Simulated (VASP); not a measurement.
# NbN with LDA: from relaxation to properties, part 4 of 6

What structure does NbN take at this level, and what are its properties? The start is a cell from a database of measured crystal structures.

VASP 6.6.1; LDA; plane waves and PAW (Nb_sv, N).

So far. Step 5 (Band structure (LDA)): There is no gap at this level. Step 6 (Density of states (LDA)): The finer mesh and the other smearing move the Fermi level by -0.07 eV from the 8×8×4 run, one measure of the sampling error in the zero of the bands above. Of the states within 0.3 eV of the Fermi level, the largest shares in the PAW spheres are Nb d 65 % and N p 7 %. The rest lies in smaller channels or between the spheres.

### Step 7. Zone-centre phonons (LDA)

Zone-centre modes test whether the atoms sit at a minimum within this cell. IBRION = 8 takes the force constants from linear response, which needs tightly converged orbitals.

File INCAR:

```
SYSTEM = NbN
PREC = Accurate
ENCUT = 520
EDIFF = 1E-08
NELM = 100
ISMEAR = 1
SIGMA = 0.2
LREAL = .FALSE.
ALGO = Normal
GGA = CA
NBANDS = 24
LASPH = .TRUE.
LORBIT = 11
LWAVE = .FALSE.
LCHARG = .FALSE.
KPAR = 4
IBRION = 8
ISIF = 2
```

File POSCAR:

```
NbN
1.0
    2.9441448921      0.0000000000      0.0000000000
   -1.4720724460      2.5497042690      0.0000000000
    0.0000000000      0.0000000000      5.4683863589
Nb N
2 2
Direct
    0.3333333333      0.6666666667      0.2500000000
    0.6666666667      0.3333333333      0.7500000000
    0.0000000000      0.0000000000      0.0000000000
    0.0000000000      0.0000000000      0.5000000000
```

File KPOINTS:

```
Automatic mesh
0
Gamma
15 15 7
0 0 0
```

The projector-augmented-wave data sets are Nb_sv and N (LDA family, release 64).

The run is started by

```sh
$ mpirun -np 4 vasp_std
```

The log of the run:

```text
[... set-up lines as in an earlier step ...]
 entering main loop
       N       E                     dE             d eps       ncg     rms          rms(c)
DAV:   1     0.433892817000E+03    0.43389E+03   -0.20036E+04  5200   0.161E+03
DAV:   2    -0.138395364284E+02   -0.44773E+03   -0.43468E+03  6240   0.657E+02
DAV:   3    -0.508072166228E+02   -0.36968E+02   -0.36245E+02  9608   0.147E+02
DAV:   4    -0.525366705825E+02   -0.17295E+01   -0.17240E+01  7880   0.264E+01
DAV:   5    -0.526196194780E+02   -0.82949E-01   -0.82911E-01  9080   0.595E+00    0.183E+01
DAV:   6    -0.465115603105E+02    0.61081E+01   -0.36434E+01  8016   0.410E+01    0.641E+00
DAV:   7    -0.463233638683E+02    0.18820E+00   -0.26457E+00  9712   0.116E+01    0.402E+00
DAV:   8    -0.462961655680E+02    0.27198E-01   -0.30260E-01  7096   0.364E+00    0.905E-01
DAV:   9    -0.462924357318E+02    0.37298E-02   -0.54394E-02  9256   0.176E+00    0.411E-01
DAV:  10    -0.462925489088E+02   -0.11318E-03   -0.56403E-03  7992   0.767E-01    0.129E-01
DAV:  11    -0.462924845286E+02    0.64380E-04   -0.62357E-04  7864   0.244E-01    0.405E-02
DAV:  12    -0.462924824852E+02    0.20435E-05   -0.21653E-05  8616   0.440E-02    0.160E-02
DAV:  13    -0.462924827042E+02   -0.21906E-06   -0.43389E-06  8528   0.274E-02    0.633E-03
DAV:  14    -0.462924825205E+02    0.18375E-06   -0.10099E-06  9032   0.111E-02    0.154E-03
DAV:  15    -0.462924825264E+02   -0.59631E-08   -0.25207E-08  5728   0.165E-03
   1 F= -.46292483E+02 E0= -.46292705E+02  d E =0.666831E-03
 Linear response reoptimize wavefunctions to high precision
DAV:   1    -0.462924825253E+02    0.11719E-08   -0.57399E-09  5696   0.115E-03
DAV:   2    -0.462924825254E+02   -0.92314E-10   -0.87532E-10  4952   0.335E-04
 Linear response DOF=           4
 Linear response progress:
  Degree of freedom:   1/  4
       N       E                     dE             d eps       ncg     rms          rms(c)
RMM:   1    -0.511887194927E+00   -0.51189E+00    0.38659E+00 23610   0.339E+01
RMM:   2    -0.418794687489E+00    0.93093E-01   -0.58027E-01 32340   0.522E+00    0.204E-01
RMM:   3    -0.421618198945E+00   -0.28235E-02   -0.48368E-02 40718   0.146E+00    0.104E-01
RMM:   4    -0.422209240770E+00   -0.59104E-03   -0.12703E-02 56433   0.534E-01    0.431E-02
RMM:   5    -0.422641613722E+00   -0.43237E-03   -0.22346E-03 56619   0.224E-01    0.251E-02
RMM:   6    -0.422772401372E+00   -0.13079E-03   -0.83068E-04 56272   0.113E-01    0.604E-03
RMM:   7    -0.422657160362E+00    0.11524E-03   -0.40834E-04 59561   0.634E-02    0.436E-03
RMM:   8    -0.422662013681E+00   -0.48533E-05   -0.21596E-04 60136   0.368E-02    0.289E-03
RMM:   9    -0.422683643416E+00   -0.21630E-04   -0.11612E-04 59086   0.237E-02    0.955E-04
RMM:  10    -0.422709202580E+00   -0.25559E-04   -0.67987E-05 57194   0.165E-02    0.488E-04
RMM:  11    -0.422713415411E+00   -0.42128E-05   -0.41666E-05 60044   0.114E-02    0.373E-04
RMM:  12    -0.422708143958E+00    0.52715E-05   -0.31939E-05 51604   0.906E-03    0.468E-04
RMM:  13    -0.422708462627E+00   -0.31867E-06   -0.26509E-05 59162   0.702E-03    0.695E-04
RMM:  14    -0.422710886135E+00   -0.24235E-05   -0.18636E-05 56670   0.576E-03    0.816E-04
RMM:  15    -0.422712659487E+00   -0.17734E-05   -0.14146E-05 56506   0.483E-03    0.861E-04
RMM:  16    -0.422714289713E+00   -0.16302E-05   -0.11314E-05 55273   0.418E-03    0.888E-04
RMM:  17    -0.422713780695E+00    0.50902E-06   -0.80911E-06 52506   0.366E-03    0.992E-04
RMM:  18    -0.422713957481E+00   -0.17679E-06   -0.70252E-06 56629   0.325E-03    0.106E-03
RMM:  19    -0.422718028317E+00   -0.40708E-05   -0.54977E-06 51242   0.311E-03    0.917E-04
 first order change of Fermi-energy  -0.49676E-04
 force on displaced ion       1 direction 1 : -10.988  -0.000   0.000
 Linear response progress:
  Degree of freedom:   2/  4
       N       E                     dE             d eps       ncg     rms          rms(c)
RMM:   1    -0.690684498693E+00   -0.69068E+00    0.31193E+00  8777   0.331E+01
RMM:   2    -0.611668755249E+00    0.79016E-01   -0.57184E-01 11982   0.520E+00    0.195E-01
RMM:   3    -0.614680198043E+00   -0.30114E-02   -0.54430E-02 15062   0.146E+00    0.111E-01
RMM:   4    -0.615940067763E+00   -0.12599E-02   -0.10563E-02 19363   0.502E-01    0.627E-02
RMM:   5    -0.616336201830E+00   -0.39613E-03   -0.17729E-03 19624   0.210E-01    0.388E-02
RMM:   6    -0.616502975451E+00   -0.16677E-03   -0.54287E-04 18921   0.121E-01    0.918E-03
RMM:   7    -0.616381333859E+00    0.12164E-03   -0.19584E-04 20815   0.590E-02    0.476E-03
RMM:   8    -0.616312933372E+00    0.68400E-04   -0.11457E-04 21014   0.351E-02    0.506E-03
RMM:   9    -0.616320375941E+00   -0.74426E-05   -0.61705E-05 20916   0.210E-02    0.235E-03
RMM:  10    -0.616333013769E+00   -0.12638E-04   -0.31119E-05 20742   0.134E-02    0.791E-04
RMM:  11    -0.616339311920E+00   -0.62982E-05   -0.17860E-05 21076   0.898E-03    0.191E-04
RMM:  12    -0.616339054328E+00    0.25759E-06   -0.12198E-05 21378   0.622E-03    0.156E-04
RMM:  13    -0.616339401976E+00   -0.34765E-06   -0.89689E-06 20654   0.475E-03    0.183E-04
RMM:  14    -0.616338744416E+00    0.65756E-06   -0.74510E-06 20637   0.384E-03    0.318E-04
RMM:  15    -0.616340606410E+00   -0.18620E-05   -0.55009E-06 19012   0.332E-03    0.156E-04
RMM:  16    -0.616341645909E+00   -0.10395E-05   -0.46065E-06 19990   0.282E-03    0.121E-04
RMM:  17    -0.616341992641E+00   -0.34673E-06   -0.36462E-06 20386   0.250E-03    0.121E-04
RMM:  18    -0.616343145738E+00   -0.11531E-05   -0.33787E-06 19305   0.232E-03    0.619E-05
RMM:  19    -0.616344013732E+00   -0.86799E-06   -0.30019E-06 19614   0.215E-03    0.808E-06
RMM:  20    -0.616343936498E+00    0.77234E-07   -0.27799E-06 20265   0.200E-03    0.181E-05
RMM:  21    -0.616344062832E+00   -0.12633E-06   -0.19705E-06 20370   0.191E-03    0.131E-05
RMM:  22    -0.616343984502E+00    0.78330E-07   -0.15842E-06 20526   0.183E-03    0.242E-05
RMM:  23    -0.616344027780E+00   -0.43279E-07   -0.11804E-06 20341   0.178E-03    0.242E-05
RMM:  24    -0.616344031291E+00   -0.35103E-08   -0.98971E-07 20715   0.173E-03    0.299E-05
RMM:  25    -0.616344029158E+00    0.21329E-08   -0.77748E-07 20642   0.170E-03    0.344E-05
RMM:  26    -0.616344024160E+00    0.49977E-08   -0.71536E-07 20724   0.167E-03    0.383E-05
RMM:  27    -0.616343999035E+00    0.25125E-07   -0.63266E-07 20734   0.165E-03    0.420E-05
RMM:  28    -0.616343999054E+00   -0.18215E-10   -0.56576E-07 20886   0.163E-03    0.444E-05
RMM:  29    -0.616343991769E+00    0.72849E-08   -0.49684E-07 20925   0.161E-03    0.466E-05
RMM:  30    -0.616343992339E+00   -0.57046E-09   -0.49067E-07 20968   0.160E-03    0.483E-05
 first order change of Fermi-energy   0.35145E-04
 force on displaced ion       1 direction 3 :  -0.000   0.000 -29.991
 Linear response progress:
  Degree of freedom:   3/  4
       N       E                     dE             d eps       ncg     rms          rms(c)
RMM:   1    -0.240032655205E+00   -0.24003E+00   -0.12086E-02 48327   0.233E+00
RMM:   2    -0.224751422766E+00    0.15281E-01   -0.12261E-02 37606   0.806E-01    0.157E-01
RMM:   3    -0.226276607859E+00   -0.15252E-02   -0.53459E-03 46555   0.303E-01    0.799E-02
RMM:   4    -0.227884366684E+00   -0.16078E-02   -0.13561E-03 45221   0.175E-01    0.215E-02
RMM:   5    -0.227865595661E+00    0.18771E-04   -0.47556E-04 51026   0.683E-02    0.109E-02
RMM:   6    -0.227976177448E+00   -0.11058E-03   -0.72455E-05 52977   0.269E-02    0.393E-03
RMM:   7    -0.227970640853E+00    0.55366E-05   -0.15973E-05 53820   0.119E-02    0.173E-03
RMM:   8    -0.227980309745E+00   -0.96689E-05   -0.35295E-06 54766   0.552E-03    0.840E-04
RMM:   9    -0.227984124299E+00   -0.38146E-05   -0.99415E-07 55216   0.291E-03    0.299E-04
RMM:  10    -0.227983041317E+00    0.10830E-05   -0.21049E-07 52840   0.171E-03    0.572E-05
RMM:  11    -0.227983062202E+00   -0.20886E-07   -0.19398E-08 56152   0.117E-03    0.102E-04
RMM:  12    -0.227983117406E+00   -0.55204E-07    0.80774E-08 55154   0.934E-04    0.955E-05
RMM:  13    -0.227983235427E+00   -0.11802E-06    0.15327E-07 52352   0.853E-04    0.429E-05
RMM:  14    -0.227983258796E+00   -0.23368E-07    0.11700E-07 54291   0.804E-04    0.153E-05
RMM:  15    -0.227983254793E+00    0.40028E-08    0.13302E-07 53152   0.784E-04    0.212E-05
RMM:  16    -0.227983243629E+00    0.11164E-07    0.15714E-07 53238   0.772E-04    0.164E-05
RMM:  17    -0.227983238669E+00    0.49603E-08    0.21564E-07 52370   0.766E-04    0.151E-05
RMM:  18    -0.227983239194E+00   -0.52497E-09    0.21517E-07 51680   0.762E-04    0.131E-05
RMM:  19    -0.227983245188E+00   -0.59941E-08    0.22871E-07 49645   0.762E-04    0.115E-05
RMM:  20    -0.227983244681E+00    0.50686E-09    0.26707E-07 50787   0.760E-04    0.100E-05
RMM:  21    -0.227983243515E+00    0.11659E-08    0.31267E-07 49100   0.759E-04    0.114E-05
 first order change of Fermi-energy   0.10892E-03
 force on displaced ion       3 direction 1 : -11.620   0.000   0.000
 Linear response progress:
  Degree of freedom:   4/  4
       N       E                     dE             d eps       ncg     rms          rms(c)
RMM:   1    -0.264819580256E+00   -0.26482E+00    0.86602E-03 19891   0.243E+00
RMM:   2    -0.248411259233E+00    0.16408E-01   -0.12249E-02 14054   0.860E-01    0.222E-01
RMM:   3    -0.249585815824E+00   -0.11746E-02   -0.53379E-03 16919   0.360E-01    0.121E-01
RMM:   4    -0.250459470284E+00   -0.87365E-03   -0.14154E-03 17806   0.161E-01    0.574E-02
RMM:   5    -0.251134768336E+00   -0.67530E-03   -0.35561E-04 18854   0.847E-02    0.200E-02
RMM:   6    -0.251192412770E+00   -0.57644E-04   -0.92771E-05 20611   0.401E-02    0.688E-03
RMM:   7    -0.251219617662E+00   -0.27205E-04   -0.17327E-05 20789   0.177E-02    0.317E-03
RMM:   8    -0.251211244899E+00    0.83728E-05   -0.37768E-06 21133   0.846E-03    0.123E-03
RMM:   9    -0.251214628585E+00   -0.33837E-05    0.44993E-07 20859   0.435E-03    0.865E-04
RMM:  10    -0.251216024834E+00   -0.13962E-05    0.44639E-07 20674   0.262E-03    0.857E-05
RMM:  11    -0.251216151303E+00   -0.12647E-06    0.45832E-07 21439   0.147E-03    0.658E-05
RMM:  12    -0.251216181982E+00   -0.30679E-07    0.30901E-07 21480   0.104E-03    0.824E-05
RMM:  13    -0.251216311401E+00   -0.12942E-06    0.44881E-08 20862   0.888E-04    0.402E-05
RMM:  14    -0.251216204445E+00    0.10696E-06   -0.10726E-07 21185   0.790E-04    0.781E-06
RMM:  15    -0.251216189742E+00    0.14702E-07   -0.17662E-07 21166   0.749E-04    0.116E-05
RMM:  16    -0.251216179695E+00    0.10047E-07   -0.25212E-07 20658   0.730E-04    0.460E-06
RMM:  17    -0.251216160936E+00    0.18759E-07   -0.25604E-07 20272   0.721E-04    0.253E-06
RMM:  18    -0.251216166579E+00   -0.56428E-08   -0.23531E-07 20507   0.714E-04    0.410E-06
RMM:  19    -0.251216163613E+00    0.29654E-08   -0.25931E-07 20338   0.711E-04    0.317E-06
RMM:  20    -0.251216161355E+00    0.22582E-08   -0.19649E-07 20154   0.709E-04    0.351E-06
RMM:  21    -0.251216162480E+00   -0.11249E-08   -0.21689E-07 19685   0.708E-04    0.326E-06
RMM:  22    -0.251216162196E+00    0.28425E-09   -0.18159E-07 19570   0.707E-04    0.347E-06
 first order change of Fermi-energy  -0.38063E-04
 force on displaced ion       3 direction 3 :   0.000  -0.000 -21.126
 Linear response finished
```

It took 18 min on 4 MPI ranks of AMD EPYC 7R43, shared host; peak memory 3.3 GiB.

From OUTCAR (step 7):

```text
   k-points           NKPTS =    108   k-points in BZ     NKDIM =    108   number of bands    NBANDS=     24

   NELECT =      36.0000    total number of electrons

  Total       -0.0451175     -0.0451175      0.1271657     -0.0000000      0.0000000     -0.0000000
  in kB       -1.7609519     -1.7609519      4.9633206     -0.0000000      0.0000000     -0.0000000
  external PRESSURE =       0.4804722 kB  Pullay stress =       0.0000000 kB

 POSITION                                       TOTAL-FORCE (eV/Angst)
 -----------------------------------------------------------------------------------
     -0.00000      1.69980      1.36710         0.000000     -0.000000      0.000000
      1.47207      0.84990      4.10129        -0.000000      0.000000      0.000000
      0.00000      0.00000      0.00000         0.000000      0.000000      0.000000
      0.00000      0.00000      2.73419         0.000000      0.000000      0.000000
 -----------------------------------------------------------------------------------
    total drift:                               -0.000000      0.000000     -0.000000

 Eigenvectors and eigenvalues of the dynamical matrix
 ----------------------------------------------------

   1 f  =   20.250719 THz   127.239019 2PiTHz  675.491270 cm-1    83.750206 meV
             X         Y         Z           dx          dy          dz
     -0.000000  1.699803  1.367097     0.000000   -0.000000    0.000000
      1.472072  0.849901  4.101290     0.000000   -0.000000    0.000000
      0.000000  0.000000  0.000000     0.000000    0.000000   -0.707107
      0.000000  0.000000  2.734193    -0.000000    0.000000    0.707107

   2 f  =   19.412208 THz   121.970497 2PiTHz  647.521543 cm-1    80.282403 meV
             X         Y         Z           dx          dy          dz
     -0.000000  1.699803  1.367097     0.000000    0.000000    0.255985
      1.472072  0.849901  4.101290     0.000000    0.000000    0.255985
      0.000000  0.000000  0.000000     0.000000    0.000000   -0.659145
      0.000000  0.000000  2.734193    -0.000000   -0.000000   -0.659145

   3 f  =   15.219272 THz    95.625506 2PiTHz  507.660268 cm-1    62.941823 meV
             X         Y         Z           dx          dy          dz
     -0.000000  1.699803  1.367097     0.000000    0.000000    0.000000
      1.472072  0.849901  4.101290     0.000000    0.000000    0.000000
      0.000000  0.000000  0.000000    -0.400451   -0.582786    0.000000
      0.000000  0.000000  2.734193     0.400451    0.582786   -0.000000

   4 f  =   15.219272 THz    95.625506 2PiTHz  507.660268 cm-1    62.941823 meV
             X         Y         Z           dx          dy          dz
     -0.000000  1.699803  1.367097     0.000000   -0.000000   -0.000000
      1.472072  0.849901  4.101290     0.000000   -0.000000    0.000000
      0.000000  0.000000  0.000000    -0.582786    0.400451   -0.000000
      0.000000  0.000000  2.734193     0.582786   -0.400451   -0.000000

   5 f  =   14.170783 THz    89.037658 2PiTHz  472.686454 cm-1    58.605625 meV
             X         Y         Z           dx          dy          dz
     -0.000000  1.699803  1.367097    -0.146202   -0.212769   -0.000000
      1.472072  0.849901  4.101290    -0.146202   -0.212769    0.000000
      0.000000  0.000000  0.000000     0.372811    0.542555    0.000000
      0.000000  0.000000  2.734193     0.372811    0.542555   -0.000000

   6 f  =   14.170783 THz    89.037658 2PiTHz  472.686454 cm-1    58.605625 meV
             X         Y         Z           dx          dy          dz
     -0.000000  1.699803  1.367097    -0.212769    0.146202    0.000000
      1.472072  0.849901  4.101290    -0.212769    0.146202   -0.000000
      0.000000  0.000000  0.000000     0.542555   -0.372811   -0.000000
      0.000000  0.000000  2.734193     0.542555   -0.372811   -0.000000

   7 f  =   10.411420 THz    65.416884 2PiTHz  347.287603 cm-1    43.058156 meV
             X         Y         Z           dx          dy          dz
     -0.000000  1.699803  1.367097    -0.000000    0.000000   -0.707107
      1.472072  0.849901  4.101290    -0.000000    0.000000    0.707107
      0.000000  0.000000  0.000000     0.000000   -0.000000    0.000000
      0.000000  0.000000  2.734193     0.000000   -0.000000    0.000000

   8 f  =    5.571608 THz    35.007448 2PiTHz  185.848851 cm-1    23.042310 meV
             X         Y         Z           dx          dy          dz
     -0.000000  1.699803  1.367097    -0.400453   -0.582784    0.000000
      1.472072  0.849901  4.101290     0.400453    0.582784   -0.000000
      0.000000  0.000000  0.000000     0.000000   -0.000000   -0.000000
      0.000000  0.000000  2.734193     0.000000   -0.000000    0.000000

   9 f  =    5.571608 THz    35.007448 2PiTHz  185.848851 cm-1    23.042310 meV
             X         Y         Z           dx          dy          dz
     -0.000000  1.699803  1.367097    -0.582784    0.400453   -0.000000
      1.472072  0.849901  4.101290     0.582784   -0.400453    0.000000
      0.000000  0.000000  0.000000    -0.000000    0.000000    0.000000
      0.000000  0.000000  2.734193    -0.000000    0.000000   -0.000000

  10 f/i=    0.002794 THz     0.017555 2PiTHz    0.093199 cm-1     0.011555 meV
             X         Y         Z           dx          dy          dz
     -0.000000  1.699803  1.367097     0.000000    0.000000   -0.659145
      1.472072  0.849901  4.101290     0.000000    0.000000   -0.659145
      0.000000  0.000000  0.000000     0.000000    0.000000   -0.255985
      0.000000  0.000000  2.734193     0.000000    0.000000   -0.255985

  11 f/i=    0.048797 THz     0.306599 2PiTHz    1.627685 cm-1     0.201807 meV
             X         Y         Z           dx          dy          dz
     -0.000000  1.699803  1.367097    -0.124665   -0.646385   -0.000000
      1.472072  0.849901  4.101290    -0.124665   -0.646385   -0.000000
      0.000000  0.000000  0.000000    -0.048889   -0.253487   -0.000000
      0.000000  0.000000  2.734193    -0.048889   -0.253487   -0.000000

  12 f/i=    0.048797 THz     0.306599 2PiTHz    1.627685 cm-1     0.201807 meV
             X         Y         Z           dx          dy          dz
     -0.000000  1.699803  1.367097     0.646385   -0.124665    0.000000
      1.472072  0.849901  4.101290     0.646385   -0.124665    0.000000
      0.000000  0.000000  0.000000     0.253487   -0.048889    0.000000
      0.000000  0.000000  2.734193     0.253487   -0.048889    0.000000

 ELASTIC MODULI CONTR FROM IONIC RELAXATION (kBar)
 Direction    XX          YY          ZZ          XY          YZ          ZX
 --------------------------------------------------------------------------------
 XX        -116.3259    116.3259     -0.0000     -0.0000      0.0000     -0.0000
 YY         116.3259   -116.3259      0.0000     -0.0000     -0.0000      0.0000
 ZZ          -0.0000      0.0000     -0.0000     -0.0000      0.0000     -0.0000
 XY          -0.0000     -0.0000     -0.0000   -116.3259      0.0000     -0.0000
 YZ           0.0000     -0.0000      0.0000      0.0000     -0.0000      0.0000
 ZX          -0.0000      0.0000     -0.0000     -0.0000      0.0000     -0.0000
 --------------------------------------------------------------------------------

[... 7 parts as in an earlier step ...]

[... 3 further parts left out ...]
```

Energies printed during the response cycles are not total energies of the cell.

This step gave:

| Quantity | Value |
| --- | --- |
| bands | 24 |
| irreducible k-points | 108 |
| pressure of the cell | 0.04805 GPa |
| largest force of the cell | 0 eV/Å |
| Fermi energy | 13.98 eV |

Modes at Γ, with each element's share of the kinetic energy:

```tsv
mode	frequency (cm⁻¹)	symmetry	Nb %	N %
1	-1.6	acoustic	87	13
2	-1.6	acoustic	87	13
3	-0.1	acoustic	87	13
4	185.8	E2g	100	0
5	185.8	E2g	100	0
6	347.3	Bg	100	0
7	472.7	E1u	13	87
8	472.7	E1u	13	87
9	507.7	E2u	0	100
10	507.7	E2u	0	100
11	647.5	A2u	13	87
12	675.5	Bu	0	100
```

Displacements in mode 5 (185.8 cm⁻¹), the largest set to 1:
```
Nb1 -0.69 -1.00  0.00
Nb2  0.69  1.00  0.00
N3   0.00  0.00  0.00
N4   0.00  0.00  0.00
```

Displacements in mode 11 (647.5 cm⁻¹), the largest set to 1:
```
Nb1  0.00  0.00  0.15
Nb2  0.00  0.00  0.15
N3   0.00  0.00 -1.00
N4   0.00  0.00 -1.00
```

The three acoustic modes lie within 1.6 cm⁻¹ of zero, and all others are real. By the characters of their eigenvectors the optical modes sort into (cm⁻¹) Raman active: E2g 186; infrared active: E1u 473, A2u 648; silent: Bg 347, E2u 508, Bu 675. B labels carry no number here, since it depends on the setting of the axes. With a centre of inversion no mode is active in both.

[end of part 4 of 6]

[Lines on the potential files, build, host, timing and source positions are cut from VASP's logs without a mark.]

[Logs are printed without paths, hosts, clocks, repeated set-up lines and the standing remarks that a program may print on its own settings, such as how far it seeks lower states.]

[Hosts, paths, dates, database ids (printed as entryN), source tags and the programs' standing remarks are cut or masked in the printed files.]

[A measured line is paired with the nearest computed mode of its activity, which favours agreement.]

[In band tables of VASP the shares of atoms and orbitals are scaled to a sum of 1 inside the atoms' spheres.]
